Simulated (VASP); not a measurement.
# YPt3 (Pm-3m) in VASP: notebook

One crystal, YPt3, is run at these levels: PBE; tasks: electric field gradients.

Program: VASP 6.6.1. These are calculated values, not measurements. Logs are shortened: lines on timing, memory, paths and dates and some standing lists are left out, and cuts for length are marked.

## Step 1: Starting point

The structure is cubic, space group Pm-3m (No. 221). The conventional cell has a = 4.076 Å, b = 4.076 Å, c = 4.076 Å, α = 90.00°, β = 90.00°, γ = 90.00°. Y (site symmetry m-3m) is surrounded by 12 Pt at 2.88 Å. Pt (site symmetry 4/mmm) is surrounded by 4 Y at 2.88 Å and 8 Pt at 2.88 Å.

## Step 2: Electric field gradients, PBE

File INCAR:

```
SYSTEM = YPt3
  ALGO = Normal
  EDIFF = 1E-8
  ENCUT = 520
  GGA = PE
  ISIF = 2
  ISMEAR = -1
  LASPH = .True.
  LCHARG = .False.
  LEFG = .True.
  LREAL = .False.
  LWAVE = .False.
  NBANDS = 28
  NELM = 100
  PREC = Accurate
  SIGMA = 0.08
```

File KPOINTS:

```
k-points
0
Gamma
  8 8 8
  0 0 0
```

File POSCAR:

```
YPt3
1.0
    4.0761000000      0.0000000000      0.0000000000
    0.0000000000      4.0761000000      0.0000000000
    0.0000000000      0.0000000000      4.0761000000
Y Pt
1 3
Direct
    0.0000000000      0.0000000000      0.0000000000
    0.0000000000      0.5000000000      0.5000000000
    0.5000000000      0.0000000000      0.5000000000
    0.5000000000      0.5000000000      0.0000000000
```

Potentials or basis: VASP PAW PBE potentials, release 64 (Y_sv, Pt).

On the command line:

```console
$ cat potpaw_PBE.64/Y_sv/POTCAR potpaw_PBE.64/Pt/POTCAR > POTCAR
$ mpirun -np 1 vasp_std > vasp.out
```

OUTCAR:

```text
SYSTEM = YPt3
   EDIFF = 1E-8
   ENCUT = 520
   GGA = PE
   ISIF = 2
   ISMEAR = -1
   LASPH = .True.
   LREAL = .False.
   NELM = 100
   PREC = Accurate

 ion  position               nearest neighbor table
   1  0.000  0.000  0.000-   2 2.88   3 2.88   4 2.88   2 2.88   3 2.88   2 2.88   4 2.88   2 2.88
                             3 2.88   4 2.88   3 2.88   4 2.88
   2  0.000  0.500  0.500-   1 2.88   3 2.88   4 2.88   1 2.88   4 2.88   1 2.88   3 2.88   1 2.88
                             3 2.88   4 2.88   4 2.88   3 2.88
   3  0.500  0.000  0.500-   1 2.88   2 2.88   4 2.88   1 2.88   4 2.88   2 2.88   4 2.88   4 2.88
                             1 2.88   2 2.88   1 2.88   2 2.88
   4  0.500  0.500  0.000-   1 2.88   2 2.88   3 2.88   2 2.88   3 2.88   1 2.88   3 2.88   3 2.88
                             1 2.88   2 2.88   2 2.88   1 2.88

  LATTYP: Found a simple cubic cell.
 ALAT       =     4.0761000000

  Lattice vectors:

 A1 = (   4.0761000000,   0.0000000000,   0.0000000000)
 A2 = (   0.0000000000,   4.0761000000,   0.0000000000)
 A3 = (   0.0000000000,   0.0000000000,   4.0761000000)

Analysis of symmetry for initial positions (statically):
=====================================================================
 Subroutine PRICEL returns:
 Original cell was already a primitive cell.

 Routine SETGRP: Setting up the symmetry group for a
 simple cubic supercell.

 Subroutine GETGRP returns: Found 48 space group operations
 (whereof 48 operations were pure point group operations)
 out of a pool of 48 trial point group operations.

The static configuration has the point symmetry O_h .

Analysis of symmetry for dynamics (positions and initial velocities):
=====================================================================
 Subroutine PRICEL returns:
 Original cell was already a primitive cell.

 Routine SETGRP: Setting up the symmetry group for a
 simple cubic supercell.

 Subroutine GETGRP returns: Found 48 space group operations
 (whereof 48 operations were pure point group operations)
 out of a pool of 48 trial point group operations.

The dynamic configuration has the point symmetry O_h .

 Subroutine INISYM returns: Found 48 space group operations
 (whereof 48 operations are pure point group operations),
 and found     1 'primitive' translations

----------------------------------------------------------------------------------------

[... 145 lines left out ...]

 val. band max:        8.7040321106   @ k =   0.3750   0.3750   0.3750
 cond. band min:       8.7278263248   @ k =   0.5000   0.1250   0.0000
 fundamental gap:      0.0237942142
 Fermi energy:         8.7213930232

 k-point     1 :       0.0000    0.0000    0.0000
  band No.  band energies     occupation
      1     -32.6447      2.00000
      2     -12.7405      2.00000
      3     -12.7405      2.00000
      4     -12.7405      2.00000
      5       0.3533      2.00000
      6       2.9727      2.00000
[... 733 lines left out ...]
     27      15.5032      0.00000
     28      15.6923      0.00000

 [... further k-points ...]

------------------------ aborting loop because EDIFF is reached ----------------------------------------

  FORCE on cell =-STRESS in cart. coord.  units (eV):
  Direction    XX          YY          ZZ          XY          YZ          ZX
  --------------------------------------------------------------------------------------
  -------------------------------------------------------------------------------------
  Total        2.6198922      2.6198922      2.6198922     -0.0000000     -0.0000000      0.0000000
  in kB       61.9811338     61.9811338     61.9811338     -0.0000000     -0.0000000      0.0000000
  external PRESSURE =      61.9811338 kB  Pullay stress =       0.0000000 kB

 VOLUME and BASIS-vectors are now :
 -----------------------------------------------------------------------------
  energy-cutoff  :      520.00
  volume of cell :       67.72
      direct lattice vectors                 reciprocal lattice vectors
     4.076100000  0.000000000  0.000000000     0.245332548  0.000000000  0.000000000
     0.000000000  4.076100000  0.000000000     0.000000000  0.245332548  0.000000000
     0.000000000  0.000000000  4.076100000     0.000000000  0.000000000  0.245332548

 POSITION                                       TOTAL-FORCE (eV/Angst)
 -----------------------------------------------------------------------------------
      0.00000      0.00000      0.00000         0.000000      0.000000      0.000000
      0.00000      2.03805      2.03805         0.000000      0.000000      0.000000
      2.03805      0.00000      2.03805         0.000000      0.000000      0.000000
      2.03805      2.03805      0.00000         0.000000      0.000000      0.000000
 -----------------------------------------------------------------------------------
    total drift:                                0.000000      0.000000     -0.000000

  FREE ENERGIE OF THE ION-ELECTRON SYSTEM (eV)
  ---------------------------------------------------
  free  energy   TOTEN  =       -28.6650804480 eV

  energy  without entropy=      -28.6003115795  energy(sigma->0) =      -28.63269601

 Electric field gradients (V/A^2)
---------------------------------------------------------------------
 ion       V_xx      V_yy      V_zz      V_xy      V_xz      V_yz
---------------------------------------------------------------------
   1      -0.000    -0.000    -0.000     0.000    -0.000     0.000
   2     -57.801    28.901    28.901    -0.000    -0.000    -0.000
   3      28.901   -57.801    28.901     0.000    -0.000    -0.000
   4      28.901    28.901   -57.801     0.000     0.000    -0.000
---------------------------------------------------------------------

 Electric field gradients after diagonalization (V/A^2)
 (convention: |V_zz| > |V_xx| > |V_yy|)
----------------------------------------------------------------------
 ion       V_xx      V_yy      V_zz     asymmetry (V_yy - V_xx)/ V_zz
----------------------------------------------------------------------
   1      -0.000    -0.000    -0.000      -0.056
   2      28.901    28.901   -57.801       0.000
   3      28.901    28.901   -57.801       0.000
   4      28.901    28.901   -57.801       0.000
----------------------------------------------------------------------

           NMR quadrupolar parameters

 Cq : quadrupolar parameter    Cq=e*Q*V_zz/h
 eta: asymmetry parameters     (V_yy - V_xx)/ V_zz
 Q  : nuclear electric quadrupole moment in mb (millibarn)
----------------------------------------------------------------------
 ion       Cq(MHz)       eta       Q (mb)
----------------------------------------------------------------------
   1      -0.000      -0.056       1.000
   2      -0.140       0.000       1.000
   3      -0.140       0.000       1.000
   4      -0.140       0.000       1.000
----------------------------------------------------------------------
```

OSZICAR:

```text
N       E                     dE             d eps       ncg     rms          rms(c)
DAV:   1     0.235157896368E+03    0.23516E+03   -0.20975E+04  1960   0.143E+03
DAV:   2    -0.195693061984E+02   -0.25473E+03   -0.24426E+03  2204   0.321E+02
DAV:   3    -0.298955333522E+02   -0.10326E+02   -0.10138E+02  2556   0.538E+01
DAV:   4    -0.301492615857E+02   -0.25373E+00   -0.25306E+00  2516   0.742E+00
DAV:   5    -0.301552584220E+02   -0.59968E-02   -0.59965E-02  2340   0.103E+00    0.518E+01
DAV:   6    -0.288989587997E+02    0.12563E+01   -0.61257E+00  2288   0.131E+01    0.224E+01
DAV:   7    -0.287234453781E+02    0.17551E+00   -0.94763E-01  2164   0.531E+00    0.137E+01
DAV:   8    -0.286690075678E+02    0.54438E-01   -0.32510E-01  2320   0.341E+00    0.208E+00
DAV:   9    -0.286654008862E+02    0.36067E-02   -0.25063E-02  2140   0.100E+00    0.150E+00
DAV:  10    -0.286650807714E+02    0.32011E-03   -0.89562E-04  2384   0.160E-01    0.181E-01
DAV:  11    -0.286651022820E+02   -0.21511E-04   -0.28198E-04  2192   0.982E-02    0.173E-01
DAV:  12    -0.286650803976E+02    0.21884E-04   -0.56756E-05  2048   0.464E-02    0.159E-02
DAV:  13    -0.286650805304E+02   -0.13284E-06   -0.23827E-06  2144   0.101E-02    0.171E-02
DAV:  14    -0.286650803506E+02    0.17984E-06   -0.21264E-07  2636   0.309E-03    0.198E-03
DAV:  15    -0.286650804896E+02   -0.13906E-06   -0.13850E-08  1480   0.777E-04    0.116E-03
DAV:  16    -0.286650804507E+02    0.38888E-07   -0.30880E-09  1088   0.351E-04    0.242E-04
DAV:  17    -0.286650804480E+02    0.27844E-08   -0.62345E-10  1064   0.100E-04
   1 F= -.28665080E+02 E0= -.28632696E+02  d E =-.647689E-01
```

stdout:

```text
POSCAR found type information on POSCAR Y Pt
 POSCAR found :  2 types and       4 ions
 scaLAPACK will be used
 LDA part: xc-table for (Slater+PW92), standard interpolation
 POSCAR, INCAR and KPOINTS ok, starting setup
 FFT: planning ... GRIDC
 FFT: planning ... GRID_SOFT
 FFT: planning ... GRID
 WAVECAR not read
 entering main loop
ion   1

ion   2

ion   3

ion   4
```

Wall time 54 s (1 thread of Intel Xeon Platinum 8488C (Sapphire Rapids), shared host); peak memory 0.22 GiB.

What came out:

| Quantity | Value |
| --- | --- |
| Free energy | -28.6651 eV |
| Pressure | 6.2 GPa |
| Band gap on the k mesh | none (metal or under the smearing width) |

Electric field gradients, principal values (V/Å²):
| atom | Vxx | Vyy | Vzz |
| --- | --- | --- | --- |
| 1 Y | 0.000 | 0.000 | 0.000 |
| 2 Pt | 28.901 | 28.901 | -57.801 |
| 3 Pt | 28.901 | 28.901 | -57.801 |
| 4 Pt | 28.901 | 28.901 | -57.801 |

## Step 3: Electric field gradients, PBE

File INCAR:

```
SYSTEM = YPt3
PREC = Accurate
ENCUT = 520
EDIFF = 1E-8
ISMEAR = -1
SIGMA = 0.08
LREAL = .False.
LASPH = .True.
NELM = 100
ALGO = Fast
ISIF = 2
LWAVE = .False.
LCHARG = .False.
GGA = PE
LEFG = .True.
NBANDS = 28
```

File KPOINTS:

```
Automatic mesh
0
Gamma
  8 8 8
  0 0 0
```

POSCAR is that of step 2.

Potentials or basis: VASP PAW PBE potentials, release 64 (Y_sv, Pt).

On the command line:

```console
$ cat potpaw_PBE.64/Y_sv/POTCAR potpaw_PBE.64/Pt/POTCAR > POTCAR
$ mpirun -np 1 vasp_std > vasp.out
```

OUTCAR:

```text
SYSTEM = YPt3
   PREC = Accurate
   ENCUT = 520
   EDIFF = 1E-8
   ISMEAR = -1
   LREAL = .False.
   LASPH = .True.
   NELM = 100
   ISIF = 2
   GGA = PE

 ion  position               nearest neighbor table
   1  0.000  0.000  0.000-   2 2.88   3 2.88   4 2.88   2 2.88   3 2.88   2 2.88   4 2.88   2 2.88
                             3 2.88   4 2.88   3 2.88   4 2.88
   2  0.000  0.500  0.500-   1 2.88   3 2.88   4 2.88   1 2.88   4 2.88   1 2.88   3 2.88   1 2.88
                             3 2.88   4 2.88   4 2.88   3 2.88
   3  0.500  0.000  0.500-   1 2.88   2 2.88   4 2.88   1 2.88   4 2.88   2 2.88   4 2.88   4 2.88
                             1 2.88   2 2.88   1 2.88   2 2.88
   4  0.500  0.500  0.000-   1 2.88   2 2.88   3 2.88   2 2.88   3 2.88   1 2.88   3 2.88   3 2.88
                             1 2.88   2 2.88   2 2.88   1 2.88

  LATTYP: Found a simple cubic cell.
[... 978 lines left out ...]
   1       0.000     0.000    -0.000    -0.000    -0.000     0.000
   2     -57.803    28.901    28.901    -0.000    -0.000     0.000
   3      28.901   -57.803    28.901    -0.000    -0.000     0.000
   4      28.901    28.901   -57.803    -0.000    -0.000     0.000
---------------------------------------------------------------------

 Electric field gradients after diagonalization (V/A^2)
 (convention: |V_zz| > |V_xx| > |V_yy|)
----------------------------------------------------------------------
 ion       V_xx      V_yy      V_zz     asymmetry (V_yy - V_xx)/ V_zz
----------------------------------------------------------------------
   1       0.000     0.000    -0.000       0.007
   2      28.901    28.901   -57.803       0.000
   3      28.901    28.901   -57.803       0.000
   4      28.901    28.901   -57.803       0.000
----------------------------------------------------------------------

           NMR quadrupolar parameters

 Cq : quadrupolar parameter    Cq=e*Q*V_zz/h
 eta: asymmetry parameters     (V_yy - V_xx)/ V_zz
 Q  : nuclear electric quadrupole moment in mb (millibarn)
----------------------------------------------------------------------
 ion       Cq(MHz)       eta       Q (mb)
----------------------------------------------------------------------
   1      -0.000       0.007       1.000
   2      -0.140       0.000       1.000
   3      -0.140       0.000       1.000
   4      -0.140       0.000       1.000
----------------------------------------------------------------------
```

OSZICAR:

```text
N       E                     dE             d eps       ncg     rms          rms(c)
DAV:   1     0.235157896368E+03    0.23516E+03   -0.20975E+04  1960   0.143E+03
DAV:   2    -0.195693061984E+02   -0.25473E+03   -0.24426E+03  2204   0.321E+02
DAV:   3    -0.298955333522E+02   -0.10326E+02   -0.10138E+02  2556   0.538E+01
DAV:   4    -0.301492615857E+02   -0.25373E+00   -0.25306E+00  2516   0.742E+00
[... 12 lines left out ...]
RMM:  17    -0.286650804765E+02   -0.15195E-06   -0.11293E-06  2807   0.368E-03    0.277E-03
RMM:  18    -0.286650804322E+02    0.44292E-07   -0.35362E-07  2106   0.224E-03    0.958E-04
RMM:  19    -0.286650804253E+02    0.68908E-08   -0.19473E-07  1897   0.173E-03    0.258E-04
RMM:  20    -0.286650804368E+02   -0.11463E-07   -0.17566E-07  1745   0.134E-03    0.115E-04
RMM:  21    -0.286650804388E+02   -0.19741E-08   -0.55296E-08  1392   0.105E-03
   1 F= -.28665080E+02 E0= -.28632696E+02  d E =-.647688E-01
```

stdout:

```text
[... 24 lines left out ...]
 num prob  num prob  num prob  num prob  num prob  num prob  num prob  num prob  num prob  num prob  num prob  num prob  num prob  num prob  num prob  num prob  num prob  num prob  num prob  num prob  num prob  num prob  num prob  num p
```

Run time: 75 s. Hardware: 1 thread of Intel Xeon Platinum 8488C (Sapphire Rapids), shared host; peak memory 0.22 GiB.

What came out:

* Free energy: -28.6651 eV
* Pressure: 6.2 GPa
* Band gap on the k mesh: none (metal or under the smearing width)

Electric field gradients, principal values (V/Å²):
```csv
atom,Vxx,Vyy,Vzz
1 Y,0.000,0.000,0.000
2 Pt,28.901,28.901,-57.803
3 Pt,28.901,28.901,-57.803
4 Pt,28.901,28.901,-57.803
```

Spin-orbit coupling is left out, which matters for the levels of Pt.
